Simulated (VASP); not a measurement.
# CaC2 (C2/c) in VASP: single point with PBEsol

Aim: the single point of CaC2 with PBEsol.

Program: VASP 6.6.1. These are calculated values, not measurements. Logs are shortened: lines on timing, memory, paths and dates and some standing lists are left out, and cuts for length are marked.

### Step 1. The cell of the first run

The structure is monoclinic, space group C2/c (No. 15). Conventional cell: a = 6.596 Å, b = 4.163 Å, c = 7.384 Å, α = 90.00°, β = 107.32°, γ = 90.00°. Within 3.4 Å of Ca (site symmetry 2) lie 10 C at 2.57 to 3.15 Å. Within 1.7 Å of C (site symmetry 1) lie 1 C at 1.25 Å.

### Step 2. Single point, PBEsol

The input, INCAR:

```
PREC     = Accurate       # precision mode
ENCUT    = 600            # plane-wave cutoff, eV
EDIFF    = 1E-6           # SCF threshold, eV
ISMEAR   = 0              # smearing method
SIGMA    = 0.01           # smearing width, eV
LREAL    = False          # projectors in reciprocal space
LASPH    = True           # aspherical terms in the spheres
NELM     = 120            # most SCF steps
ALGO     = Normal         # electronic algorithm
ISIF     = 2              # what is computed and relaxed
LWAVE    = False          # write WAVECAR
LCHARG   = False          # write CHGCAR
GGA      = PS             # functional
NBANDS   = 27             # bands
GGA_COMPAT= False        
LUSENCCL = False
```

The input, KPOINTS:

```
regular mesh
0
Gamma
  4 4 2
```

The input, POSCAR:

```
CaC2
1.0
    3.2978277678     -2.0812861466      0.0000000000
    3.2978277678      2.0812861466      0.0000000000
   -2.1979913700      0.0000000000      7.0493797760
Ca C
2 4
Direct
    0.1745159500      0.8254840500      0.7500000000
    0.8254840500      0.1745159500      0.2500000000
    0.4207051000      0.1396728000      0.5601169100
    0.8603272000      0.5792949000      0.9398830900
    0.1396728000      0.4207051000      0.0601169100
    0.5792949000      0.8603272000      0.4398830900
```

Potentials or basis: VASP PAW PBE potentials, release 64 (Ca_sv, C).

Command:

```console
$ cat potpaw_PBE.64/Ca_sv/POTCAR potpaw_PBE.64/C/POTCAR > POTCAR
$ mpirun -np 1 vasp_std > vasp.out
```

OUTCAR:

```text
PREC = Accurate
   ENCUT = 600
   EDIFF = 1E-6
   ISMEAR = 0
   LREAL = False
   LASPH = True
   NELM = 120
   ISIF = 2
   GGA = PS

 ion  position               nearest neighbor table
   1  0.175  0.825  0.750-   4 2.57   3 2.57
   2  0.825  0.175  0.250-   6 2.57   5 2.57
   3  0.421  0.140  0.560-   6 1.25   1 2.57
   4  0.860  0.579  0.940-   5 1.25   1 2.57
   5  0.140  0.421  0.060-   4 1.25   2 2.57
   6  0.579  0.860  0.440-   3 1.25   2 2.57

  LATTYP: Found a base centered monoclinic cell.
 ALAT       =     6.5956555356
 B/A-ratio  =     0.6311082000
 C/A-ratio  =     1.1195398517
 COS(beta)  =    -0.2976654707

  Lattice vectors:

 A1 = (   3.2978277678,  -2.0812861466,   0.0000000000)
 A2 = (   3.2978277678,   2.0812861466,   0.0000000000)
 A3 = (  -2.1979913700,   0.0000000000,   7.0493797760)

Analysis of symmetry for initial positions (statically):
=====================================================================
 Subroutine PRICEL returns:
 Original cell was already a primitive cell.

 Routine SETGRP: Setting up the symmetry group for a
 base centered monoclinic supercell.

 Subroutine GETGRP returns: Found  4 space group operations
 (whereof  2 operations were pure point group operations)
 out of a pool of  4 trial point group operations.

The static configuration has the point symmetry S_2 .
 The point group associated with its full space group is C_2h.

Analysis of symmetry for dynamics (positions and initial velocities):
=====================================================================
 Subroutine PRICEL returns:
 Original cell was already a primitive cell.

 Routine SETGRP: Setting up the symmetry group for a
 base centered monoclinic supercell.

 Subroutine GETGRP returns: Found  4 space group operations
 (whereof  2 operations were pure point group operations)
 out of a pool of  4 trial point group operations.

The dynamic configuration has the point symmetry S_2 .
 The point group associated with its full space group is C_2h.

 Subroutine INISYM returns: Found  4 space group operations
 (whereof  2 operations are pure point group operations),
 and found     1 'primitive' translations

----------------------------------------------------------------------------------------

                                     Primitive cell

  volume of cell :      96.7700

  direct lattice vectors                    reciprocal lattice vectors
     3.297827768 -2.081286147  0.000000000     0.151614952 -0.240236068  0.047273429
     3.297827768  2.081286147  0.000000000     0.151614952  0.240236068  0.047273429
    -2.197991370  0.000000000  7.049379776    -0.000000000  0.000000000  0.141856451

  length of vectors
     3.899669218  3.899669218  7.384099220     0.287984790  0.287984790  0.141856451

  position of ions in fractional coordinates (direct lattice)
     0.174515950  0.825484050  0.750000000
     0.825484050  0.174515950  0.250000000
     0.420705100  0.139672800  0.560116910
     0.860327200  0.579294900  0.939883090
     0.139672800  0.420705100  0.060116910
     0.579294900  0.860327200  0.439883090

  ion indices of the primitive-cell ions
   primitive index   ion index
                 1           1
                 2           2
                 3           3
                 4           4
                 5           5
                 6           6

----------------------------------------------------------------------------------------

 KPOINTS: regular mesh

Automatic generation of k-mesh.
 Grid dimensions read from file:
 generate k-points for:    4    4    2

 Generating k-lattice:

  Cartesian coordinates                     Fractional coordinates (reciprocal lattice)
     0.037903738 -0.060059017  0.011818357     0.250000000  0.000000000  0.000000000
     0.037903738  0.060059017  0.011818357     0.000000000  0.250000000  0.000000000
    -0.000000000  0.000000000  0.070928226     0.000000000  0.000000000  0.500000000

  Length of vectors
     0.071996197  0.071996197  0.070928226

  Shift w.r.t. Gamma in fractional coordinates (k-lattice)
     0.000000000  0.000000000  0.000000000

 Subroutine IBZKPT returns following result:
 ===========================================

 Found     14 irreducible k-points:

 Following reciprocal coordinates:
            Coordinates               Weight
  0.000000  0.000000  0.000000      1.000000
  0.250000  0.000000  0.000000      4.000000
  0.500000  0.000000  0.000000      2.000000
  0.250000  0.250000  0.000000      2.000000
  0.500000  0.250000  0.000000      4.000000
 -0.250000  0.250000  0.000000      2.000000
  0.500000  0.500000  0.000000      1.000000
  0.000000  0.000000  0.500000      1.000000
  0.250000  0.000000  0.500000      4.000000
  0.500000  0.000000  0.500000      2.000000
  0.250000  0.250000  0.500000      2.000000
  0.500000  0.250000  0.500000      4.000000
 -0.250000  0.250000  0.500000      2.000000
  0.500000  0.500000  0.500000      1.000000
   k-points           NKPTS =     14   k-points in BZ     NKDIM =     14   number of bands    NBANDS=     27
   number of dos      NEDOS =    301   number of ions     NIONS =      6
   total plane-waves  NPLWV =  61440
   dimension x,y,z NGX =    32 NGY =   32 NGZ =   60
   dimension x,y,z NGXF=    64 NGYF=   64 NGZF=  120
   ions per type =               2   4
   NGX,Y,Z   is equivalent  to a cutoff of  13.64, 13.64, 13.51 a.u.
   NGXF,Y,Z  is equivalent  to a cutoff of  27.28, 27.28, 27.02 a.u.
 SYSTEM =  unknown system
   PREC   = accura    normal or accurate (medium, high low for compatibility)
   ISTART =      0    job   : 0-new  1-cont  2-samecut
   ICHARG =      2    charge: 1-file 2-atom 10-const
   ISPIN  =      1    spin polarized calculation?
   LNONCOLLINEAR =      F non collinear calculations
   LSORBIT =      F    spin-orbit coupling
   LASPH  =      T    aspherical Exc in radial PAW
   ENCUT  =  600.0 eV  44.10 Ry    6.64 a.u.   7.79  7.79 14.75*2*pi/ulx,y,z
   NELM   =    120;   NELMIN=  2; NELMDL= -5     # of ELM steps
   EDIFF  = 0.1E-05   stopping-criterion for ELM
   LREAL  =      F    real-space projection
[... 7 lines left out ...]
   TEBEG  =    0.0;   TEEND  =   0.0 temperature during run
   PSTRESS=    0.0 pullay stress
   NELECT =      36.0000    total number of electrons
   NUPDOWN=      -1.0000    fix difference up-down
   EMIN   =  10.00;   EMAX   =-10.00  energy-range for DOS
   EFERMI =   0.00;   METHOD = LEGACY
   ISMEAR =     0;   SIGMA  =   0.01  broadening in eV -4-tet -1-fermi 0-gaus
   EFERMI_NEDOS =   21; number of points for ismear=-14 and -15
   IALGO  =     38    algorithm
   IMIX   =      4    mixing-type and parameters
     AMIX     =   0.40;   BMIX     =  1.00
     AMIX_MAG =   1.60;   BMIX_MAG =  1.00
  volume/ion in A,a.u.               =      16.13       108.84
  Fermi-wavevector in a.u.,A,eV,Ry     =   1.177413  2.224988 18.861771  1.386301
  Thomas-Fermi vector in A             =   2.313760
   LORBIT       =      0    0 simple, 1 ext, 2 COOP (PROOUT), +10 PAW based schemes
   GGA     = PS    functional components
   LHFCALC =     F    Hartree Fock is set to
   AEXX    =    0.0000 exact exchange contribution
   IVDW    =     0    specifies the selected vdW correction
   LEPSILON=     F    determine dielectric tensor
   LRPA    =     F    only Hartree local field effects (RPA)
 non-spin polarized calculation
 Gauss-broadening in eV      SIGMA  =   0.01
  energy-cutoff  :      600.00
  volume of cell :       96.77
 maximum number of plane-waves:      3248
   NGX = 15   NGY = 15   NGZ = 29

 number of electron      35.9999998 magnetization

 Free energy of the ion-electron system (eV)
  ---------------------------------------------------
  ext. energy  EPLUGINS =         0.00000000
  ---------------------------------------------------
  free energy    TOTEN  =       -42.37712268 eV

  energy without entropy =      -42.37712268  energy(sigma->0) =      -42.37712268

 E-fermi :   0.9255     XC(G=0):  -9.5380

 val. band max:        0.8558341634   @ k =  -0.2500   0.2500   0.0000
 cond. band min:       2.7498857252   @ k =   0.5000   0.5000   0.0000
 fundamental gap:      1.8940515618
 Fermi energy:         0.9254942105

 k-point     1 :       0.0000    0.0000    0.0000
  band No.  band energies     occupation
      1     -37.4333      2.00000
      2     -37.4256      2.00000
      3     -18.6725      2.00000
      4     -18.5377      2.00000
      5     -18.4786      2.00000
      6     -18.4754      2.00000
[... 19 lines left out ...]
     26       7.4355      0.00000
     27       7.8369      0.00000

 k-point     2 :       0.2500    0.0000    0.0000
  band No.  band energies     occupation
      1     -37.4283      2.00000
      2     -37.4222      2.00000
      3     -18.6452      2.00000
      4     -18.5588      2.00000
      5     -18.5344      2.00000
      6     -18.5221      2.00000
[... 19 lines left out ...]
     26       7.9214      0.00000
     27       8.4393      0.00000

 k-point     3 :       0.5000    0.0000    0.0000
  band No.  band energies     occupation
      1     -37.4232      2.00000
      2     -37.4191      2.00000
      3     -18.6387      2.00000
      4     -18.6220      2.00000
      5     -18.5636      2.00000
      6     -18.5362      2.00000
[... 19 lines left out ...]
     26       8.1994      0.00000
     27       8.3020      0.00000

 k-point     4 :       0.2500    0.2500    0.0000
  band No.  band energies     occupation
      1     -37.4263      2.00000
      2     -37.4210      2.00000
      3     -18.6407      2.00000
      4     -18.5703      2.00000
      5     -18.5295      2.00000
      6     -18.5270      2.00000
[... 19 lines left out ...]
     26       7.6752      0.00000
     27       8.2048      0.00000

 k-point     5 :       0.5000    0.2500    0.0000
  band No.  band energies     occupation
      1     -37.4213      2.00000
      2     -37.4177      2.00000
      3     -18.6350      2.00000
      4     -18.6173      2.00000
      5     -18.5497      2.00000
      6     -18.5365      2.00000
[... 19 lines left out ...]
     26       8.2191      0.00000
     27       8.4451      0.00000

 k-point     6 :      -0.2500    0.2500    0.0000
  band No.  band energies     occupation
      1     -37.4234      2.00000
      2     -37.4188      2.00000
      3     -18.6198      2.00000
      4     -18.5694      2.00000
      5     -18.5664      2.00000
      6     -18.5480      2.00000
[... 144 lines left out ...]
      1     -37.4248      2.00000
      2     -37.4225      2.00000
      3     -18.6010      2.00000
      4     -18.5999      2.00000
      5     -18.5623      2.00000
      6     -18.5084      2.00000
[... 19 lines left out ...]
     26       7.8025      0.00000
     27       8.2935      0.00000

 k-point    12 :       0.5000    0.2500    0.5000
  band No.  band energies     occupation
      1     -37.4203      2.00000
      2     -37.4187      2.00000
      3     -18.6329      2.00000
      4     -18.6036      2.00000
      5     -18.5730      2.00000
      6     -18.5330      2.00000
[... 19 lines left out ...]
     26       8.3105      0.00000
     27       8.4459      0.00000

 k-point    13 :      -0.2500    0.2500    0.5000
  band No.  band energies     occupation
      1     -37.4211      2.00000
      2     -37.4211      2.00000
      3     -18.6047      2.00000
      4     -18.6047      2.00000
      5     -18.5459      2.00000
      6     -18.5459      2.00000
[... 19 lines left out ...]
     26       7.8870      0.00000
     27       8.4026      0.00000

 k-point    14 :       0.5000    0.5000    0.5000
  band No.  band energies     occupation
      1     -37.4178      2.00000
      2     -37.4178      2.00000
      3     -18.6398      2.00000
      4     -18.6398      2.00000
      5     -18.5516      2.00000
      6     -18.5516      2.00000
[... 19 lines left out ...]
     26       8.2563      0.00000
     27       8.5283      0.00000

------------------------ aborting loop because EDIFF is reached ----------------------------------------

  FORCE on cell =-STRESS in cart. coord.  units (eV):
  Direction    XX          YY          ZZ          XY          YZ          ZX
  --------------------------------------------------------------------------------------
  -------------------------------------------------------------------------------------
  Total       -1.0781672     -0.3278224     -0.3044796      0.0000000      0.0000000      0.0675747
  in kB      -17.8507315     -5.4276087     -5.0411327      0.0000000      0.0000000      1.1188033
  external PRESSURE =      -9.4398243 kB  Pullay stress =       0.0000000 kB

 VOLUME and BASIS-vectors are now :
 -----------------------------------------------------------------------------
  energy-cutoff  :      600.00
  volume of cell :       96.77
      direct lattice vectors                 reciprocal lattice vectors
     3.297827768 -2.081286147  0.000000000     0.151614952 -0.240236068  0.047273429
     3.297827768  2.081286147  0.000000000     0.151614952  0.240236068  0.047273429
    -2.197991370  0.000000000  7.049379776    -0.000000000  0.000000000  0.141856451

 POSITION                                       TOTAL-FORCE (eV/Angst)
 -----------------------------------------------------------------------------------
      1.64933      1.35485      5.28703         0.000000     -0.044546      0.000000
      2.74833     -1.35485      1.76234         0.000000      0.044546      0.000000
      0.61690     -0.58491      3.94848         0.069619      0.488488      0.471330
      2.68177     -0.58491      6.62559        -0.069619      0.488488     -0.471330
      1.71589      0.58491      0.42379         0.069619     -0.488488      0.471330
      3.78077      0.58491      3.10090        -0.069619     -0.488488     -0.471330
 -----------------------------------------------------------------------------------
    total drift:                               -0.000000      0.000000     -0.000000

  FREE ENERGIE OF THE ION-ELECTRON SYSTEM (eV)
  ---------------------------------------------------
  free  energy   TOTEN  =       -42.3771226783 eV

  energy  without entropy=      -42.3771226783  energy(sigma->0) =      -42.37712268
```

Wall time 46 s (1 × NVIDIA H100 80GB with 1 thread of AMD EPYC 7R13 (Zen 3), shared host); peak memory 1.3 GiB.

Results:

| Item | Value |
| --- | --- |
| Free energy | -42.3771 eV |
| Pressure | -0.9 GPa |
| Largest force | 0.682 eV/Å |
| Band gap on the k mesh | 1.89 eV (least direct gap 2.59 eV) |

Forces on the atoms (eV/Å):
```
Ca   0.000 -0.045  0.000
Ca   0.000  0.045  0.000
C    0.070  0.488  0.471
C   -0.070  0.488 -0.471
C    0.070 -0.488  0.471
C   -0.070 -0.488 -0.471
```

Levels at points of the mesh, in eV from the valence-band top:
| k point | band 16 | band 17 | band 18 | band 19 | band 20 | band 21 |
| --- | --- | --- | --- | --- | --- | --- |
| (0.00, 0.00, 0.00) | -0.85 | -0.54 | -0.39 | 3.11 | 3.96 | 4.38 |
| (0.50, 0.00, 0.00) | -1.07 | -0.21 | -0.18 | 3.46 | 4.25 | 5.32 |
| (0.50, 0.50, 0.00) | -1.16 | -0.80 | -0.70 | 1.89 | 5.16 | 5.46 |
| (0.00, 0.00, 0.50) | -0.80 | -0.33 | -0.33 | 3.76 | 3.76 | 4.52 |
| (0.50, 0.00, 0.50) | -0.98 | -0.58 | -0.24 | 2.76 | 4.84 | 5.50 |
| (0.50, 0.50, 0.50) | -1.32 | -0.58 | -0.58 | 3.27 | 3.27 | 5.54 |

Caveat: the k points lie up to 0.45 Å⁻¹ apart; the PAW data sets were made with another functional, which shifts forces and pressure a little. A k mesh can miss the band edges.
